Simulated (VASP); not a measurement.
# TiRe in VASP: further runs

TiRe is run at these levels: r2SCAN; tasks: single point.

All numbers are computed with VASP 6.6.1; they aren't measurements. Logs are shortened: lines on timing, memory, paths and dates and some standing lists are left out, and cuts for length are marked.

## 1. The cell of the first run

It takes space group P4/mmm (No. 123, tetragonal). Conventional cell: a = 3.367 Å, b = 3.367 Å, c = 3.118 Å, α = 90.00°, β = 90.00°, γ = 90.00°. Ti (site symmetry 4/mmm) has 8 Re at 2.85 Å and 6 Ti at 3.12 to 3.37 Å within 3.7 Å. Within 3.7 Å of Re (site symmetry 4/mmm) lie 8 Ti at 2.85 Å and 6 Re at 3.12 to 3.37 Å.

## 2. Single point, r2SCAN (strain +0.080 along x and y, +0.000 along z)

The input, POSCAR:

```
TiRe
1.0
    3.3674400000      0.0000000000      0.0000000000
    0.0000000000      3.3674400000      0.0000000000
    0.0000000000      0.0000000000      3.1180000000
Ti Re
1 1
Direct
    0.5000000000      0.5000000000      0.5000000000
    0.0000000000      0.0000000000      0.0000000000
```

The input, INCAR.step1:

```
  PREC = Accurate
  ENCUT = 520
  ISMEAR = 0
  SIGMA = 0.15
  LREAL = F
  LASPH = T
  NELM = 60
  NBANDS = 16
  GGA = PE
  ALGO = Normal
  EDIFF = 1E-4
  LWAVE = T
  LCHARG = F
```

The input, INCAR.step2:

```
  PREC = Accurate
  ENCUT = 520
  EDIFF = 1E-6
  ISMEAR = 0
  SIGMA = 0.15
  LREAL = F
  LASPH = T
  NELM = 60
  ALGO = Normal
  ISIF = 2
  LWAVE = F
  LCHARG = T
  METAGGA = R2SCAN
  LMIXTAU = T
  LELF = T
  LVHAR = T
  NBANDS = 16
  ISTART = 1
```

The input, KPOINTS:

```
Automatic mesh
0
Gamma
  16 16 16
```

Potentials or basis: VASP PAW PBE potentials, release 64 (Ti_sv, Re).

On the command line:

```
> cat potpaw_PBE.64/Ti_sv/POTCAR potpaw_PBE.64/Re/POTCAR > POTCAR
> cp INCAR.step1 INCAR
> mpirun -np 1 vasp_std > vasp.out
> cp INCAR.step2 INCAR
> mpirun -np 1 vasp_std > vasp.out
```

OUTCAR:

```text
PREC = Accurate
   ENCUT = 520
   EDIFF = 1E-6
   ISMEAR = 0
   LREAL = F
   LASPH = T
   NELM = 60
   ISIF = 2
   METAGGA = R2SCAN
   ISTART = 1

 ion  position               nearest neighbor table
   1  0.500  0.500  0.500-   2 2.85   2 2.85   2 2.85   2 2.85   2 2.85   2 2.85   2 2.85   2 2.85

   2  0.000  0.000  0.000-   1 2.85   1 2.85   1 2.85   1 2.85   1 2.85   1 2.85   1 2.85   1 2.85

  LATTYP: Found a simple tetragonal cell.
 ALAT       =     3.3674400000
 C/A-ratio  =     0.9259259259

  Lattice vectors:

 A1 = (   3.3674400000,   0.0000000000,   0.0000000000)
 A2 = (   0.0000000000,   3.3674400000,   0.0000000000)
 A3 = (   0.0000000000,   0.0000000000,   3.1180000000)

Analysis of symmetry for initial positions (statically):
=====================================================================
 Subroutine PRICEL returns:
 Original cell was already a primitive cell.

 Routine SETGRP: Setting up the symmetry group for a
 simple tetragonal supercell.

 Subroutine GETGRP returns: Found 16 space group operations
 (whereof 16 operations were pure point group operations)
 out of a pool of 16 trial point group operations.

The static configuration has the point symmetry D_4h.

Analysis of symmetry for dynamics (positions and initial velocities):
=====================================================================
 Subroutine PRICEL returns:
 Original cell was already a primitive cell.

 Routine SETGRP: Setting up the symmetry group for a
 simple tetragonal supercell.

 Subroutine GETGRP returns: Found 16 space group operations
 (whereof 16 operations were pure point group operations)
 out of a pool of 16 trial point group operations.

The dynamic configuration has the point symmetry D_4h.

 Subroutine INISYM returns: Found 16 space group operations
 (whereof 16 operations are pure point group operations),
 and found     1 'primitive' translations

----------------------------------------------------------------------------------------

                                     Primitive cell

  volume of cell :      35.3570

  direct lattice vectors                    reciprocal lattice vectors
     3.367440000  0.000000000  0.000000000     0.296961490  0.000000000  0.000000000
     0.000000000  3.367440000  0.000000000     0.000000000  0.296961490  0.000000000
     0.000000000  0.000000000  3.118000000     0.000000000  0.000000000  0.320718409

  length of vectors
     3.367440000  3.367440000  3.118000000     0.296961490  0.296961490  0.320718409

  position of ions in fractional coordinates (direct lattice)
[... 80 lines left out ...]
   LREAL  =      F    real-space projection
   EDIFFG = 0.1E-04   stopping-criterion for IOM
   NSW    =      0    number of steps for IOM
   IBRION =     -1    ionic relax: 0-MD 1-quasi-New 2-CG
   NFREE  =      0    steps in history (QN), initial steepest desc. (CG)
   ISIF   =      2    stress and relaxation
   ISYM   =      2    0-nonsym 1-usesym 2-fastsym
   POTIM  = 0.5000    time-step for ionic-motion
   TEBEG  =    0.0;   TEEND  =   0.0 temperature during run
   PSTRESS=    0.0 pullay stress
   NELECT =      19.0000    total number of electrons
   NUPDOWN=      -1.0000    fix difference up-down
   EMIN   =  10.00;   EMAX   =-10.00  energy-range for DOS
   EFERMI =   0.00;   METHOD = LEGACY
   ISMEAR =     0;   SIGMA  =   0.15  broadening in eV -4-tet -1-fermi 0-gaus
   EFERMI_NEDOS =   21; number of points for ismear=-14 and -15
   IALGO  =     38    algorithm
   IMIX   =      4    mixing-type and parameters
     AMIX     =   0.40;   BMIX     =  1.00
     AMIX_MAG =   1.60;   BMIX_MAG =  1.00
  volume/ion in A,a.u.               =      17.68       119.30
  Fermi-wavevector in a.u.,A,eV,Ry     =   1.330967  2.515164 24.102370  1.771474
  Thomas-Fermi vector in A             =   2.460014
   LORBIT       =      0    0 simple, 1 ext, 2 COOP (PROOUT), +10 PAW based schemes
   METAGGA = R2SCAN    functional components
   LHFCALC =     F    Hartree Fock is set to
   AEXX    =    0.0000 exact exchange contribution
   IVDW    =     0    specifies the selected vdW correction
   LEPSILON=     F    determine dielectric tensor
   LRPA    =     F    only Hartree local field effects (RPA)
 non-spin polarized calculation
 Gauss-broadening in eV      SIGMA  =   0.15
  energy-cutoff  :      520.00
  volume of cell :       35.36
 maximum number of plane-waves:       971
 NGX is ok and might be reduce to    28
   NGX = 13   NGY = 13   NGZ = 11

 number of electron      19.0000003 magnetization

 Free energy of the ion-electron system (eV)
  ---------------------------------------------------
  ext. energy  EPLUGINS =         0.00000000
  ---------------------------------------------------
  free energy    TOTEN  =       -65.70882897 eV

  energy without entropy =      -65.68623910  energy(sigma->0) =      -65.69753404

 E-fermi :   6.3997     XC(G=0): -13.1033

 val. band max:        6.3975342826   @ k =   0.3750   0.2500   0.0000
 cond. band min:       6.4003166580   @ k =   0.3750   0.0625   0.4375
 fundamental gap:      0.0027823754
 Fermi energy:         6.3997028864

 k-point     1 :       0.0000    0.0000    0.0000
  band No.  band energies     occupation
      1     -52.5022      2.00000
      2     -27.6329      2.00000
      3     -27.6329      2.00000
      4     -27.5811      2.00000
      5      -1.0330      2.00000
      6       2.9820      2.00000
[... 433 lines left out ...]
      3     -27.6431      2.00000
      4     -27.5767      2.00000
      5       1.8939      2.00000
      6       3.5136      2.00000
[... 8 lines left out ...]
     15       9.3156      0.00000
     16      10.0174      0.00000

 [... further k-points ...]

------------------------ aborting loop because EDIFF is reached ----------------------------------------

  FORCE on cell =-STRESS in cart. coord.  units (eV):
  Direction    XX          YY          ZZ          XY          YZ          ZX
  --------------------------------------------------------------------------------------
  -------------------------------------------------------------------------------------
  Total       -6.7981568     -6.7981568     -4.9059639      0.0000000      0.0000000      0.0000000
  in kB     -308.0533341   -308.0533341   -222.3100452      0.0000000      0.0000000      0.0000000
  external PRESSURE =    -279.4722378 kB  Pullay stress =       0.0000000 kB

 VOLUME and BASIS-vectors are now :
 -----------------------------------------------------------------------------
  energy-cutoff  :      520.00
  volume of cell :       35.36
      direct lattice vectors                 reciprocal lattice vectors
     3.367440000  0.000000000  0.000000000     0.296961490  0.000000000  0.000000000
     0.000000000  3.367440000  0.000000000     0.000000000  0.296961490  0.000000000
     0.000000000  0.000000000  3.118000000     0.000000000  0.000000000  0.320718409

 POSITION                                       TOTAL-FORCE (eV/Angst)
 -----------------------------------------------------------------------------------
      1.68372      1.68372      1.55900         0.000000      0.000000      0.000000
      0.00000      0.00000      0.00000         0.000000      0.000000      0.000000
 -----------------------------------------------------------------------------------
    total drift:                                0.000000      0.000000      0.000000

  FREE ENERGIE OF THE ION-ELECTRON SYSTEM (eV)
  ---------------------------------------------------
  free  energy   TOTEN  =       -65.7088289697 eV

  energy  without entropy=      -65.6862391010  energy(sigma->0) =      -65.69753404
```

OUTCAR.step1:

```text
PREC = Accurate
   ENCUT = 520
   ISMEAR = 0
   LREAL = F
   LASPH = T
[... 679 lines left out ...]
 -----------------------------------------------------------------------------------
      1.68372      1.68372      1.55900         0.000000      0.000000      0.000000
      0.00000      0.00000      0.00000         0.000000      0.000000      0.000000
 -----------------------------------------------------------------------------------
    total drift:                                0.000000      0.000000      0.000000

  FREE ENERGIE OF THE ION-ELECTRON SYSTEM (eV)
  ---------------------------------------------------
  free  energy   TOTEN  =       -20.5394694219 eV

  energy  without entropy=      -20.5164439721  energy(sigma->0) =      -20.52795670
```

Wall time 18 min (1 thread of Oxide Virtual Turin-like, shared host); peak memory 0.33 GiB.

What came out:

```yaml
Free_energy: -65.7088 eV
Pressure: -27.9 GPa
Band_gap_on_the_k_mesh: zero (an odd number of electrons rules out a gap without spin polarisation)
```

Stress tensor (GPa, compression positive):
```
-30.81   0.00   0.00
  0.00 -30.81   0.00
  0.00   0.00 -22.23
```

Caveat: the cell differs from its parent crystal (strain +0.080 along x and y, +0.000 along z); the cell stands under tension; the PAW data sets were made with another functional, which shifts forces and pressure a little; spin-orbit coupling is left out, which moves the levels of the heavy elements.

## 3. Single point, r2SCAN (strain -0.080 along x and y, -0.080 along z)

The input, POSCAR:

```
TiRe
1.0
    2.8685600000      0.0000000000      0.0000000000
    0.0000000000      2.8685600000      0.0000000000
    0.0000000000      0.0000000000      2.8685600000
Ti Re
1 1
Direct
    0.5000000000      0.5000000000      0.5000000000
    0.0000000000      0.0000000000      0.0000000000
```

The input, INCAR.step1:

```
ALGO = Normal ; EDIFF = 1E-4
ENCUT = 520 ; GGA = PE
ISMEAR = 0 ; LASPH = T
LCHARG = F ; LREAL = F
LWAVE = T ; NBANDS = 16
NELM = 60 ; PREC = Accurate
SIGMA = 0.15
```

The input, INCAR.step2:

```
ALGO = Normal ; EDIFF = 1E-6
ENCUT = 520 ; ISIF = 2
ISMEAR = 0 ; ISTART = 1
LASPH = T ; LCHARG = T
LELF = T ; LMIXTAU = T
LREAL = F ; LVHAR = T
LWAVE = F ; METAGGA = R2SCAN
NBANDS = 16 ; NELM = 60
PREC = Accurate ; SIGMA = 0.15
```

The input, KPOINTS:

```
k-points
0
Gamma
  16 16 16
```

Potentials or basis: VASP PAW PBE potentials, release 64 (Ti_sv, Re).

On the command line:

```
> cat potpaw_PBE.64/Ti_sv/POTCAR potpaw_PBE.64/Re/POTCAR > POTCAR
> cp INCAR.step1 INCAR
> mpirun -np 1 vasp_std > vasp.out
> cp INCAR.step2 INCAR
> mpirun -np 1 vasp_std > vasp.out
```

It took 7.6 min on 1 thread of Oxide Virtual Turin-like, shared host; peak memory 0.17 GiB.

It converged, with:

| Item | Value |
| --- | --- |
| Free energy | -64.7699 eV |
| Pressure | 94.3 GPa |
| Band gap on the k mesh | zero (an odd number of electrons rules out a gap without spin polarisation) |

Levels at points of the mesh, in eV from the Fermi level:
```tsv
k point	band 7	band 8	band 9	band 10	band 11	band 12	band 13	band 14
(0.00, 0.00, 0.00)	-6.40	-0.35	-0.35	-0.35	3.81	3.81	6.53	6.53
(0.50, 0.00, 0.00)	-2.79	-0.86	-0.54	-0.54	1.65	1.65	1.87	3.36
(0.50, 0.50, 0.00)	-3.22	-3.22	2.75	2.75	3.45	4.15	4.22	4.97
(0.50, 0.50, 0.50)	-3.44	-0.99	-0.99	-0.99	4.45	4.45	5.10	5.10
```

Caveat: the cell differs from its parent crystal (strain -0.080 along x and y, -0.080 along z); the cell stands under pressure; the PAW data sets were made with another functional, which shifts forces and pressure a little; spin-orbit coupling is left out, which moves the levels of the heavy elements.

## 4. Single point, r2SCAN (strain +0.080 along x and y, +0.080 along z)

The input, POSCAR:

```
TiRe
1.0
    3.3674400000      0.0000000000      0.0000000000
    0.0000000000      3.3674400000      0.0000000000
    0.0000000000      0.0000000000      3.3674400000
Ti Re
1 1
Direct
    0.5000000000      0.5000000000      0.5000000000
    0.0000000000      0.0000000000      0.0000000000
```

The input, INCAR.step1:

```
SYSTEM = TiRe
  PREC = Accurate
  ENCUT = 520
  ISMEAR = 0
  SIGMA = 0.15
  LREAL = .False.
  LASPH = .True.
  NELM = 80
  NBANDS = 16
  GGA = PE
  ALGO = Normal
  EDIFF = 1E-4
  LWAVE = .True.
  LCHARG = .False.
```

The input, INCAR.step2:

```
SYSTEM = TiRe
  PREC = Accurate
  ENCUT = 520
  EDIFF = 1E-6
  ISMEAR = 0
  SIGMA = 0.15
  LREAL = .False.
  LASPH = .True.
  NELM = 80
  ALGO = Normal
  ISIF = 2
  LWAVE = .False.
  LCHARG = .False.
  METAGGA = R2SCAN
  LMIXTAU = .True.
  NBANDS = 16
  ISTART = 1
```

The input, KPOINTS:

```
regular mesh
0
Gamma
  16 16 16
  0 0 0
```

On the command line:

```
> cat potpaw_PBE.64/Ti_sv/POTCAR potpaw_PBE.64/Re/POTCAR > POTCAR
> cp INCAR.step1 INCAR
> mpirun -np 1 vasp_std > vasp.out
> cp INCAR.step2 INCAR
> mpirun -np 1 vasp_std > vasp.out
```

Run time: 12 min. Hardware: 1 thread of Oxide Virtual Turin-like, shared host; peak memory 0.21 GiB.

The run converged. Its results:

- Free energy: -65.1861 eV
- Pressure: -35.4 GPa
- Band gap on the k mesh: zero (an odd number of electrons rules out a gap without spin polarisation)

Levels at points of the mesh, in eV from the Fermi level:
```csv
k point,band 6,band 7,band 8,band 9,band 10,band 11,band 12,band 13,band 14,band 15
"(0.00, 0.00, 0.00)",-2.90,-2.90,0.09,0.09,0.09,2.60,2.60,3.70,3.70,3.70
"(0.50, 0.00, 0.00)",-2.49,-1.46,-0.18,-0.18,0.48,1.17,1.36,1.36,2.32,2.77
"(0.50, 0.50, 0.00)",-3.40,-1.37,-1.37,1.02,1.02,2.05,2.44,2.67,3.16,4.10
"(0.50, 0.50, 0.50)",-2.11,-2.11,-0.46,-0.46,-0.46,2.53,2.53,3.21,3.21,5.98
```

Caveat: the cell differs from its parent crystal (strain +0.080 along x and y, +0.080 along z); the cell stands under tension; the PAW data sets were made with another functional, which shifts forces and pressure a little; spin-orbit coupling is left out, which moves the levels of the heavy elements.

## 5. Summary

| cell | gap on the mesh (eV) | pressure (GPa) |
| --- | --- | --- |
| a = 3.367, b = 3.367, c = 3.118 Å, 2 atoms | none | -27.9 |
| a = 2.869 Å, 2 atoms | none | 94.3 |
| a = 3.367 Å, 2 atoms | none | -35.4 |

Alike in all rows: task single point; level r2SCAN; potentials or basis VASP PAW PBE potentials, release 64 (Ti_sv, Re); no spin polarisation; k mesh 16 × 16 × 16; cutoff (eV) 520; smearing gaussian 0.15 eV.

Caveats: the PAW data sets were made with another functional, which shifts forces and pressure a little; spin-orbit coupling is left out, which moves the levels of the heavy elements; the cell stands under tension (at least some runs); the cell stands under pressure (at least some runs).

Total energies depend on the potentials used, so only differences within one code and one set of settings carry meaning.
